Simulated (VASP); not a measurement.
# EuS (Fm-3m) in VASP: a series of runs, part 2 of 2

VASP 6.6.1.

## Step 3: Single point, r2SCAN+U, collinear spin, ferromagnetic start

POSCAR reads:

```
EuS
1.0
    0.0000000000      2.9785000000      2.9785000000
    2.9785000000      0.0000000000      2.9785000000
    2.9785000000      2.9785000000      0.0000000000
Eu S
1 1
Direct
    0.0000000000      0.0000000000      0.0000000000
    0.5000000000      0.5000000000      0.5000000000
```

INCAR.step1 reads:

```
ALGO = Normal ; EDIFF = 1E-5
ENCUT = 800 ; GGA = PE
GGA_COMPAT = F ; ISMEAR = 0
ISPIN = 2 ; LASPH = T
LCHARG = F ; LDAU = T
LDAUJ = 0 0 ; LDAUL = 3 -1
LDAUTYPE = 2 ; LDAUU = 6 0
LMAXMIX = 6 ; LREAL = F
LWAVE = T ; MAGMOM = 7 0
NBANDS = 22 ; NELM = 200
PREC = Accurate ; SIGMA = 0.02
```

INCAR.step2 reads:

```
ALGO = Normal ; EDIFF = 1E-6
ENCUT = 800 ; GGA_COMPAT = F
ISIF = 2 ; ISMEAR = 0
ISPIN = 2 ; ISTART = 1
LASPH = T ; LCHARG = F
LDAU = T ; LDAUJ = 0 0
LDAUL = 3 -1 ; LDAUPRINT = 1
LDAUTYPE = 2 ; LDAUU = 6 0
LMAXMIX = 6 ; LMIXTAU = T
LORBIT = 11 ; LREAL = F
LWAVE = F ; MAGMOM = 7 0
METAGGA = R2SCAN ; NBANDS = 22
NELM = 200 ; PREC = Accurate
SIGMA = 0.02
```

KPOINTS reads:

```
k-points
0
Gamma
  7 7 7
```

Potentials or basis: VASP PAW PBE potentials, release 64 (Eu, S).

Command:

```console
$ cat potpaw_PBE.64/Eu/POTCAR potpaw_PBE.64/S/POTCAR > POTCAR
$ cp INCAR.step1 INCAR
$ mpirun -np 1 vasp_std > vasp.out
$ cp INCAR.step2 INCAR
$ mpirun -np 1 vasp_std > vasp.out
```

OUTCAR:

```text
EDIFF = 1E-6
   ENCUT = 800
   ISIF = 2
   ISMEAR = 0
   ISPIN = 2
   ISTART = 1
   LASPH = T
   LORBIT = 11
   LREAL = F
   METAGGA = R2SCAN
   NELM = 200
   PREC = Accurate

 ion  position               nearest neighbor table
   1  0.000  0.000  0.000-   2 2.98   2 2.98   2 2.98   2 2.98   2 2.98   2 2.98
   2  0.500  0.500  0.500-   1 2.98   1 2.98   1 2.98   1 2.98   1 2.98   1 2.98

  LATTYP: Found a face centered cubic cell.
 ALAT       =     5.9570000000

  Lattice vectors:

 A1 = (   0.0000000000,   2.9785000000,   2.9785000000)
 A2 = (   2.9785000000,   0.0000000000,   2.9785000000)
 A3 = (   2.9785000000,   2.9785000000,   0.0000000000)

Analysis of symmetry for initial positions (statically):
=====================================================================
 Subroutine PRICEL returns:
 Original cell was already a primitive cell.

 Routine SETGRP: Setting up the symmetry group for a
 face centered cubic supercell.

 Subroutine GETGRP returns: Found 48 space group operations
 (whereof 48 operations were pure point group operations)
 out of a pool of 48 trial point group operations.

The static configuration has the point symmetry O_h .

Analysis of symmetry for dynamics (positions and initial velocities):
=====================================================================
 Subroutine PRICEL returns:
 Original cell was already a primitive cell.

 Routine SETGRP: Setting up the symmetry group for a
 face centered cubic supercell.

 Subroutine GETGRP returns: Found 48 space group operations
 (whereof 48 operations were pure point group operations)
 out of a pool of 48 trial point group operations.

The dynamic configuration has the point symmetry O_h .

Analysis of structural, dynamic, and magnetic symmetry:
=====================================================================
 Subroutine PRICEL returns:
 Original cell was already a primitive cell.

 Routine SETGRP: Setting up the symmetry group for a
 face centered cubic supercell.

 Subroutine GETGRP returns: Found 48 space group operations
 (whereof 48 operations were pure point group operations)
 out of a pool of 48 trial point group operations.
[... 166 lines left out ...]
  o =  0.0006  v =  0.0000  0.0000  0.0000  0.0000  0.0000  0.0000  0.0000  0.6124  0.0000 -0.7906 -0.0000 -0.0020 -0.0006 -0.0015      0.0000  0.0000  0.0000  0.0000  0.0000  0.0000  0.0000  0.0000  0.0000  0.0000  0.0000  0.0000  0.0000  0.0000
  o =  0.0006  v =  0.0000  0.0000  0.0000  0.0000  0.0000  0.0000  0.0000 -0.0004  0.0000  0.0005 -0.0000  0.0005 -1.0000  0.0004      0.0000  0.0000  0.0000  0.0000  0.0000  0.0000  0.0000  0.0000  0.0000  0.0000  0.0000  0.0000  0.0000  0.0000
  o =  0.0024  v =  0.0000  0.0000  0.0000  0.0000  0.0000  0.0000  0.0000  0.0162 -0.0000  0.0126  0.0002 -0.6122  0.0000  0.7904      0.0000  0.0000  0.0000  0.0000  0.0000  0.0000  0.0000  0.0000  0.0000  0.0000  0.0000  0.0000  0.0000  0.0000
  o =  0.0024  v =  0.0000  0.0000  0.0000  0.0000  0.0000  0.0000  0.0000 -0.7904  0.0000 -0.6122  0.0000 -0.0126  0.0000  0.0162      0.0000  0.0000  0.0000  0.0000  0.0000  0.0000  0.0000  0.0000  0.0000  0.0000  0.0000  0.0000  0.0000  0.0000
  o =  0.0024  v =  0.0000  0.0000  0.0000  0.0000  0.0000  0.0000  0.0000  0.0000  0.0000  0.0000  1.0000  0.0001 -0.0000 -0.0002      0.0000  0.0000  0.0000  0.0000  0.0000  0.0000  0.0000  0.0000  0.0000  0.0000  0.0000  0.0000  0.0000  0.0000
  o =  0.9766  v =  0.0000 -0.0000 -0.0000 -0.9964  0.0519 -0.0000 -0.0669  0.0000  0.0000  0.0000  0.0000  0.0000  0.0000  0.0000      0.0000  0.0000  0.0000  0.0000  0.0000  0.0000  0.0000  0.0000  0.0000  0.0000  0.0000  0.0000  0.0000  0.0000
  o =  0.9766  v = -0.7906  0.0000 -0.6124  0.0000 -0.0000 -0.0000  0.0000  0.0000  0.0000  0.0000  0.0000  0.0000  0.0000  0.0000      0.0000  0.0000  0.0000  0.0000  0.0000  0.0000  0.0000  0.0000  0.0000  0.0000  0.0000  0.0000  0.0000  0.0000
  o =  0.9766  v =  0.0000 -0.0000 -0.0000  0.0847  0.6102  0.0000 -0.7877  0.0000  0.0000  0.0000  0.0000  0.0000  0.0000  0.0000      0.0000  0.0000  0.0000  0.0000  0.0000  0.0000  0.0000  0.0000  0.0000  0.0000  0.0000  0.0000  0.0000  0.0000
  o =  0.9773  v =  0.0000 -1.0000 -0.0000  0.0000  0.0000 -0.0000  0.0000  0.0000  0.0000  0.0000  0.0000  0.0000  0.0000  0.0000      0.0000  0.0000  0.0000  0.0000  0.0000  0.0000  0.0000  0.0000  0.0000  0.0000  0.0000  0.0000  0.0000  0.0000
  o =  0.9780  v =  0.0000 -0.0000 -0.0000 -0.0000  0.0157  0.9998  0.0122  0.0000  0.0000  0.0000  0.0000  0.0000  0.0000  0.0000      0.0000  0.0000  0.0000  0.0000  0.0000  0.0000  0.0000  0.0000  0.0000  0.0000  0.0000  0.0000  0.0000  0.0000
  o =  0.9780  v =  0.0000  0.0000  0.0000 -0.0000  0.7904 -0.0199  0.6123  0.0000  0.0000  0.0000  0.0000  0.0000  0.0000  0.0000      0.0000  0.0000  0.0000  0.0000  0.0000  0.0000  0.0000  0.0000  0.0000  0.0000  0.0000  0.0000  0.0000  0.0000
  o =  0.9780  v = -0.6124 -0.0000  0.7906 -0.0000  0.0000  0.0000 -0.0000  0.0000  0.0000  0.0000  0.0000  0.0000  0.0000  0.0000      0.0000  0.0000  0.0000  0.0000  0.0000  0.0000  0.0000  0.0000  0.0000  0.0000  0.0000  0.0000  0.0000  0.0000

 number of electron      23.0000002 magnetization       7.0000002

 Free energy of the ion-electron system (eV)
  ---------------------------------------------------
  ext. energy  EPLUGINS =         0.00000000
  ---------------------------------------------------
  free energy    TOTEN  =       -51.94350585 eV

  energy without entropy =      -51.94350585  energy(sigma->0) =      -51.94350585

 E-fermi :   3.2916     XC(G=0): -10.0294

 val. band max:        3.0397094275   @ k =   0.0000   0.0000   0.0000
 cond. band min:       3.8350130006   @ k =   0.4286   0.4286   0.0000
 fundamental gap:      0.7953035731
 Fermi energy:         3.2915995602

 spin component 1

 k-point     1 :       0.0000    0.0000    0.0000
  band No.  band energies     occupation
      1     -37.9114      1.00000
      2     -16.1715      1.00000
      3     -16.1715      1.00000
      4     -16.1715      1.00000
      5      -9.8686      1.00000
      6       0.9908      1.00000
[... 489 lines left out ...]
     21      11.4984      0.00000
     22      12.7613      0.00000
 Fermi energy:         3.2915995602

 spin component 2

 k-point     1 :       0.0000    0.0000    0.0000
  band No.  band energies     occupation
      1     -34.1942      1.00000
      2     -13.5724      1.00000
      3     -13.5724      1.00000
      4     -13.5724      1.00000
      5      -9.8899      1.00000
      6       1.4674      1.00000
[... 489 lines left out ...]
     21      14.4661      0.00000
     22      14.8486      0.00000

------------------------ aborting loop because EDIFF is reached ----------------------------------------

  FORCE on cell =-STRESS in cart. coord.  units (eV):
  Direction    XX          YY          ZZ          XY          YZ          ZX
  --------------------------------------------------------------------------------------
  -------------------------------------------------------------------------------------
  Total        0.2767543      0.2767543      0.2767543      0.0000000     -0.0000000      0.0000000
  in kB        8.3903908      8.3903908      8.3903908      0.0000000     -0.0000000      0.0000000
  external PRESSURE =       8.3903908 kB  Pullay stress =       0.0000000 kB

 VOLUME and BASIS-vectors are now :
 -----------------------------------------------------------------------------
  energy-cutoff  :      800.00
  volume of cell :       52.85
      direct lattice vectors                 reciprocal lattice vectors
     0.000000000  2.978500000  2.978500000    -0.167869733  0.167869733  0.167869733
     2.978500000  0.000000000  2.978500000     0.167869733 -0.167869733  0.167869733
     2.978500000  2.978500000  0.000000000     0.167869733  0.167869733 -0.167869733

 POSITION                                       TOTAL-FORCE (eV/Angst)
 -----------------------------------------------------------------------------------
      0.00000      0.00000      0.00000        -0.000000      0.000000     -0.000000
      2.97850      2.97850      2.97850         0.000000      0.000000      0.000000
 -----------------------------------------------------------------------------------
    total drift:                                0.000000     -0.000000     -0.000000

  FREE ENERGIE OF THE ION-ELECTRON SYSTEM (eV)
  ---------------------------------------------------
  free  energy   TOTEN  =       -51.9435058467 eV

  energy  without entropy=      -51.9435058467  energy(sigma->0) =      -51.94350585

 total charge

# of ion       s       p       d       f       tot
--------------------------------------------------
    1        2.037   5.837   0.224   6.843  14.940
    2        1.306   2.485   0.000   0.000   3.790
--------------------------------------------------
tot          3.342   8.322   0.224   6.843  18.731

 magnetization (x)

# of ion       s       p       d       f       tot
--------------------------------------------------
    1       -0.027  -0.196   0.041   6.825   6.644
    2       -0.008  -0.065   0.000   0.000  -0.073
--------------------------------------------------
tot         -0.035  -0.261   0.041   6.825   6.571
```

Wall time 8.7 min (1 thread of AMD EPYC 7R43 (Zen 3), shared host); peak memory 0.32 GiB.

What came out:

* Free energy: -51.9435 eV
* Pressure: 0.8 GPa
* Band gap on the k mesh: 0.80 eV (least direct gap 1.07 eV)
* Net moment: 7.00 μB per cell
* Site moments: Eu +6.64; S -0.07 μB
* Valence electrons inside the program's atomic spheres: Eu 14.94; S 3.79

Eigenvalues of the final occupation matrices:
```csv
site,spin,trace,eigenvalues
site 1 f,1,6.84,0.98 0.98 0.98 0.98 0.98 0.98 0.98
site 1 f,2,0.01,0.00 0.00 0.00 0.00 0.00 0.00 0.00
```

Caveat: semilocal functionals underestimate gaps, and a narrow one can read as zero; the PAW data sets were made with another functional, which shifts forces and pressure a little; spin-orbit coupling is left out, which moves the levels of the heavy elements; an odd mesh through Γ misses points on the zone boundary, where band edges can lie; a cell with one magnetic atom can't hold antiferromagnetic order, which such compounds often take.
